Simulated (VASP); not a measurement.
# SrTl (P4/mmm) in VASP: single point with r2SCAN

Aim: the single point of SrTl with r2SCAN.

Program: VASP 6.6.1. These are calculated values, not measurements. Logs are shortened: lines on timing, memory, paths and dates and some standing lists are left out, and cuts for length are marked.

### 1 The cell of the first run

Symmetry: P4/mmm, No. 123, tetragonal system. The conventional cell has a = 4.133 Å, b = 4.133 Å, c = 3.830 Å, α = 90.00°, β = 90.00°, γ = 90.00°. Within 4.6 Å of Sr (site symmetry 4/mmm) lie 8 Tl at 3.49 Å and 6 Sr at 3.83 to 4.13 Å. Tl (site symmetry 4/mmm) has 8 Sr at 3.49 Å and 6 Tl at 3.83 to 4.13 Å within 4.6 Å.

### 2 Single point, r2SCAN (strain +0.025 along x and y, -0.050 along z)

File POSCAR:

```
SrTl
1.0
    4.1328000000      0.0000000000      0.0000000000
    0.0000000000      4.1328000000      0.0000000000
    0.0000000000      0.0000000000      3.8304000000
Sr Tl
1 1
Direct
    0.0000000000      0.0000000000      0.0000000000
    0.5000000000      0.5000000000      0.5000000000
```

File INCAR.step1:

```
ALGO = Normal ; EDIFF = 1E-4
ENCUT = 520 ; GGA = PE
ISMEAR = 0 ; LASPH = True
LCHARG = False ; LREAL = False
LWAVE = True ; NBANDS = 18
NELM = 80 ; PREC = Accurate
SIGMA = 0.15
```

File INCAR.step2:

```
ALGO = Normal ; EDIFF = 1E-6
ENCUT = 520 ; ISIF = 2
ISMEAR = 0 ; ISTART = 1
LASPH = True ; LCHARG = False
LMIXTAU = True ; LREAL = False
LWAVE = False ; METAGGA = R2SCAN
NBANDS = 18 ; NELM = 80
PREC = Accurate ; SIGMA = 0.15
```

File KPOINTS:

```
k-points
0
Gamma
  12 12 12
```

Potentials or basis: VASP PAW PBE potentials, release 64 (Sr_sv, Tl_d).

Launch:

```console
cat potpaw_PBE.64/Sr_sv/POTCAR potpaw_PBE.64/Tl_d/POTCAR > POTCAR
cp INCAR.step1 INCAR
mpirun -np 1 vasp_std > vasp.out
cp INCAR.step2 INCAR
mpirun -np 1 vasp_std > vasp.out
```

OUTCAR:

```text
EDIFF = 1E-6
   ENCUT = 520
   ISIF = 2
   ISMEAR = 0
   ISTART = 1
   LASPH = True
   LREAL = False
   METAGGA = R2SCAN
   NELM = 80
   PREC = Accurate

 ion  position               nearest neighbor table
   1  0.000  0.000  0.000-   2 3.49   2 3.49   2 3.49   2 3.49   2 3.49   2 3.49   2 3.49   2 3.49

   2  0.500  0.500  0.500-   1 3.49   1 3.49   1 3.49   1 3.49   1 3.49   1 3.49   1 3.49   1 3.49

  LATTYP: Found a simple tetragonal cell.
 ALAT       =     4.1328000000
 C/A-ratio  =     0.9268292683

  Lattice vectors:

 A1 = (   4.1328000000,   0.0000000000,   0.0000000000)
 A2 = (   0.0000000000,   4.1328000000,   0.0000000000)
 A3 = (   0.0000000000,   0.0000000000,   3.8304000000)

Analysis of symmetry for initial positions (statically):
=====================================================================
 Subroutine PRICEL returns:
 Original cell was already a primitive cell.

 Routine SETGRP: Setting up the symmetry group for a
 simple tetragonal supercell.

 Subroutine GETGRP returns: Found 16 space group operations
 (whereof 16 operations were pure point group operations)
 out of a pool of 16 trial point group operations.

The static configuration has the point symmetry D_4h.

Analysis of symmetry for dynamics (positions and initial velocities):
=====================================================================
 Subroutine PRICEL returns:
 Original cell was already a primitive cell.

 Routine SETGRP: Setting up the symmetry group for a
 simple tetragonal supercell.

 Subroutine GETGRP returns: Found 16 space group operations
 (whereof 16 operations were pure point group operations)
 out of a pool of 16 trial point group operations.

The dynamic configuration has the point symmetry D_4h.

 Subroutine INISYM returns: Found 16 space group operations
 (whereof 16 operations are pure point group operations),
 and found     1 'primitive' translations

----------------------------------------------------------------------------------------

                                     Primitive cell

  volume of cell :      65.4234

  direct lattice vectors                    reciprocal lattice vectors
[... 79 lines left out ...]
   ISTART =      1    job   : 0-new  1-cont  2-samecut
   ICHARG =      0    charge: 1-file 2-atom 10-const
   ISPIN  =      1    spin polarized calculation?
   LNONCOLLINEAR =      F non collinear calculations
   LSORBIT =      F    spin-orbit coupling
   LASPH  =      T    aspherical Exc in radial PAW
   ENCUT  =  520.0 eV  38.22 Ry    6.18 a.u.   7.68  7.68  7.12*2*pi/ulx,y,z
   NELM   =     80;   NELMIN=  2; NELMDL=  0     # of ELM steps
   EDIFF  = 0.1E-05   stopping-criterion for ELM
   LREAL  =      F    real-space projection
   EDIFFG = 0.1E-04   stopping-criterion for IOM
   NSW    =      0    number of steps for IOM
   IBRION =     -1    ionic relax: 0-MD 1-quasi-New 2-CG
   NFREE  =      0    steps in history (QN), initial steepest desc. (CG)
   ISIF   =      2    stress and relaxation
   ISYM   =      2    0-nonsym 1-usesym 2-fastsym
   POTIM  = 0.5000    time-step for ionic-motion
   TEBEG  =    0.0;   TEEND  =   0.0 temperature during run
   PSTRESS=    0.0 pullay stress
   NELECT =      23.0000    total number of electrons
   NUPDOWN=      -1.0000    fix difference up-down
   EMIN   =  10.00;   EMAX   =-10.00  energy-range for DOS
   EFERMI =   0.00;   METHOD = LEGACY
   ISMEAR =     0;   SIGMA  =   0.15  broadening in eV -4-tet -1-fermi 0-gaus
   EFERMI_NEDOS =   21; number of points for ismear=-14 and -15
   IALGO  =     38    algorithm
   IMIX   =      4    mixing-type and parameters
     AMIX     =   0.40;   BMIX     =  1.00
     AMIX_MAG =   1.60;   BMIX_MAG =  1.00
  volume/ion in A,a.u.               =      32.71       220.75
  Fermi-wavevector in a.u.,A,eV,Ry     =   1.155420  2.183427 18.163709  1.334995
  Thomas-Fermi vector in A             =   2.292048
   LORBIT       =      0    0 simple, 1 ext, 2 COOP (PROOUT), +10 PAW based schemes
   METAGGA = R2SCAN    functional components
   LHFCALC =     F    Hartree Fock is set to
   AEXX    =    0.0000 exact exchange contribution
   IVDW    =     0    specifies the selected vdW correction
   LEPSILON=     F    determine dielectric tensor
   LRPA    =     F    only Hartree local field effects (RPA)
 non-spin polarized calculation
 Gauss-broadening in eV      SIGMA  =   0.15
  energy-cutoff  :      520.00
  volume of cell :       65.42
 maximum number of plane-waves:      1790
 NGX is ok and might be reduce to    32
   NGX = 15   NGY = 15   NGZ = 15

 number of electron      22.9999995 magnetization

 Free energy of the ion-electron system (eV)
  ---------------------------------------------------
  ext. energy  EPLUGINS =         0.00000000
  ---------------------------------------------------
  free energy    TOTEN  =       -69.29846652 eV

  energy without entropy =      -69.28685095  energy(sigma->0) =      -69.29265874

 E-fermi :   4.4713     XC(G=0):  -9.9195

 val. band max:        4.4696900926   @ k =   0.1667   0.0000   0.0833
 cond. band min:       4.5047597557   @ k =   0.1667   0.0833   0.0833
 fundamental gap:      0.0350696631
 Fermi energy:         4.4712544022

 k-point     1 :       0.0000    0.0000    0.0000
  band No.  band energies     occupation
      1     -32.8369      2.00000
      2     -14.1797      2.00000
      3     -14.1797      2.00000
      4     -14.1374      2.00000
      5      -7.5103      2.00000
      6      -7.4588      2.00000
[... 481 lines left out ...]
      5      -7.4521      2.00000
      6      -7.4419      2.00000
[... 10 lines left out ...]
     17      10.3345      0.00000
     18      11.1691      0.00000

 [... further k-points ...]

------------------------ aborting loop because EDIFF is reached ----------------------------------------

  FORCE on cell =-STRESS in cart. coord.  units (eV):
  Direction    XX          YY          ZZ          XY          YZ          ZX
  --------------------------------------------------------------------------------------
  -------------------------------------------------------------------------------------
  Total        0.0904503      0.0904503      0.8417396      0.0000000      0.0000000      0.0000000
  in kB        2.2150713      2.2150713     20.6136762      0.0000000      0.0000000      0.0000000
  external PRESSURE =       8.3479396 kB  Pullay stress =       0.0000000 kB

 VOLUME and BASIS-vectors are now :
 -----------------------------------------------------------------------------
  energy-cutoff  :      520.00
  volume of cell :       65.42
      direct lattice vectors                 reciprocal lattice vectors
     4.132800000  0.000000000  0.000000000     0.241966705  0.000000000  0.000000000
     0.000000000  4.132800000  0.000000000     0.000000000  0.241966705  0.000000000
     0.000000000  0.000000000  3.830400000     0.000000000  0.000000000  0.261069340

 POSITION                                       TOTAL-FORCE (eV/Angst)
 -----------------------------------------------------------------------------------
      0.00000      0.00000      0.00000         0.000000      0.000000      0.000000
      2.06640      2.06640      1.91520         0.000000      0.000000      0.000000
 -----------------------------------------------------------------------------------
    total drift:                                0.000000      0.000000     -0.000000

  FREE ENERGIE OF THE ION-ELECTRON SYSTEM (eV)
  ---------------------------------------------------
  free  energy   TOTEN  =       -69.2984665238 eV

  energy  without entropy=      -69.2868509504  energy(sigma->0) =      -69.29265874
```

OUTCAR.step1:

```text
EDIFF = 1E-4
   ENCUT = 520
   GGA = PE
   ISMEAR = 0
   LASPH = True
[... 727 lines left out ...]
 -----------------------------------------------------------------------------------
      0.00000      0.00000      0.00000         0.000000      0.000000      0.000000
      2.06640      2.06640      1.91520         0.000000      0.000000      0.000000
 -----------------------------------------------------------------------------------
    total drift:                                0.000000      0.000000     -0.000000

  FREE ENERGIE OF THE ION-ELECTRON SYSTEM (eV)
  ---------------------------------------------------
  free  energy   TOTEN  =        -4.6874210772 eV

  energy  without entropy=       -4.6744832076  energy(sigma->0) =       -4.68095214
```

OSZICAR.step1:

```text
N       E                     dE             d eps       ncg     rms          rms(c)
DAV:   1     0.111248235327E+03    0.11125E+03   -0.11750E+04  7064   0.116E+03
DAV:   2    -0.122571731020E+01   -0.11247E+03   -0.11056E+03  8034   0.254E+02
DAV:   3    -0.469676731204E+01   -0.34711E+01   -0.34491E+01 11154   0.353E+01
DAV:   4    -0.475915318303E+01   -0.62386E-01   -0.62308E-01  8932   0.379E+00
DAV:   5    -0.476020920138E+01   -0.10560E-02   -0.10558E-02  9584   0.448E-01    0.167E+01
DAV:   6    -0.469644806529E+01    0.63761E-01   -0.15439E-01  7780   0.279E+00    0.932E+00
DAV:   7    -0.468849356330E+01    0.79545E-02   -0.73153E-02  7700   0.225E+00    0.810E-01
DAV:   8    -0.468724963536E+01    0.12439E-02   -0.13363E-02 10492   0.689E-01    0.112E-01
DAV:   9    -0.468736627949E+01   -0.11664E-03   -0.32660E-04  6538   0.103E-01    0.623E-02
DAV:  10    -0.468742107718E+01   -0.54798E-04   -0.37265E-05  4808   0.439E-02
   1 F= -.46874211E+01 E0= -.46809521E+01  d E =-.129379E-01
```

Wall time 3.9 min (1 thread of Intel Xeon 6975P-C (Granite Rapids), shared host); peak memory 0.36 GiB.

What came out:

```
Free energy            : -69.2985 eV
Pressure               : 0.8 GPa
Band gap on the k mesh : zero (an odd number of electrons rules out a gap without spin polarisation)
```

Levels at points of the mesh, in eV from the Fermi level:
| k point | band 10 | band 11 | band 12 | band 13 | band 14 | band 15 |
| --- | --- | --- | --- | --- | --- | --- |
| (0.00, 0.00, 0.00) | -8.34 | 1.43 | 1.49 | 2.58 | 2.58 | 3.92 |
| (0.50, 0.00, 0.00) | -6.91 | -3.10 | 1.36 | 1.85 | 2.50 | 5.60 |
| (0.50, 0.50, 0.00) | -6.54 | -1.10 | -1.10 | 1.09 | 4.47 | 4.47 |
| (0.00, 0.00, 0.50) | -6.48 | -2.95 | 1.50 | 1.50 | 2.10 | 5.27 |
| (0.50, 0.00, 0.50) | -6.12 | -1.06 | -0.74 | 1.49 | 3.67 | 4.04 |
| (0.50, 0.50, 0.50) | -4.85 | -1.59 | -1.56 | -1.56 | 4.81 | 4.81 |

Caveat: the cell differs from its parent crystal (strain +0.025 along x and y, -0.050 along z); the PAW data sets were made with another functional, which shifts forces and pressure a little; spin-orbit coupling is left out, which moves the levels of the heavy elements.

The gap in the log of VASP goes by the Fermi energy; the results here count the filled bands.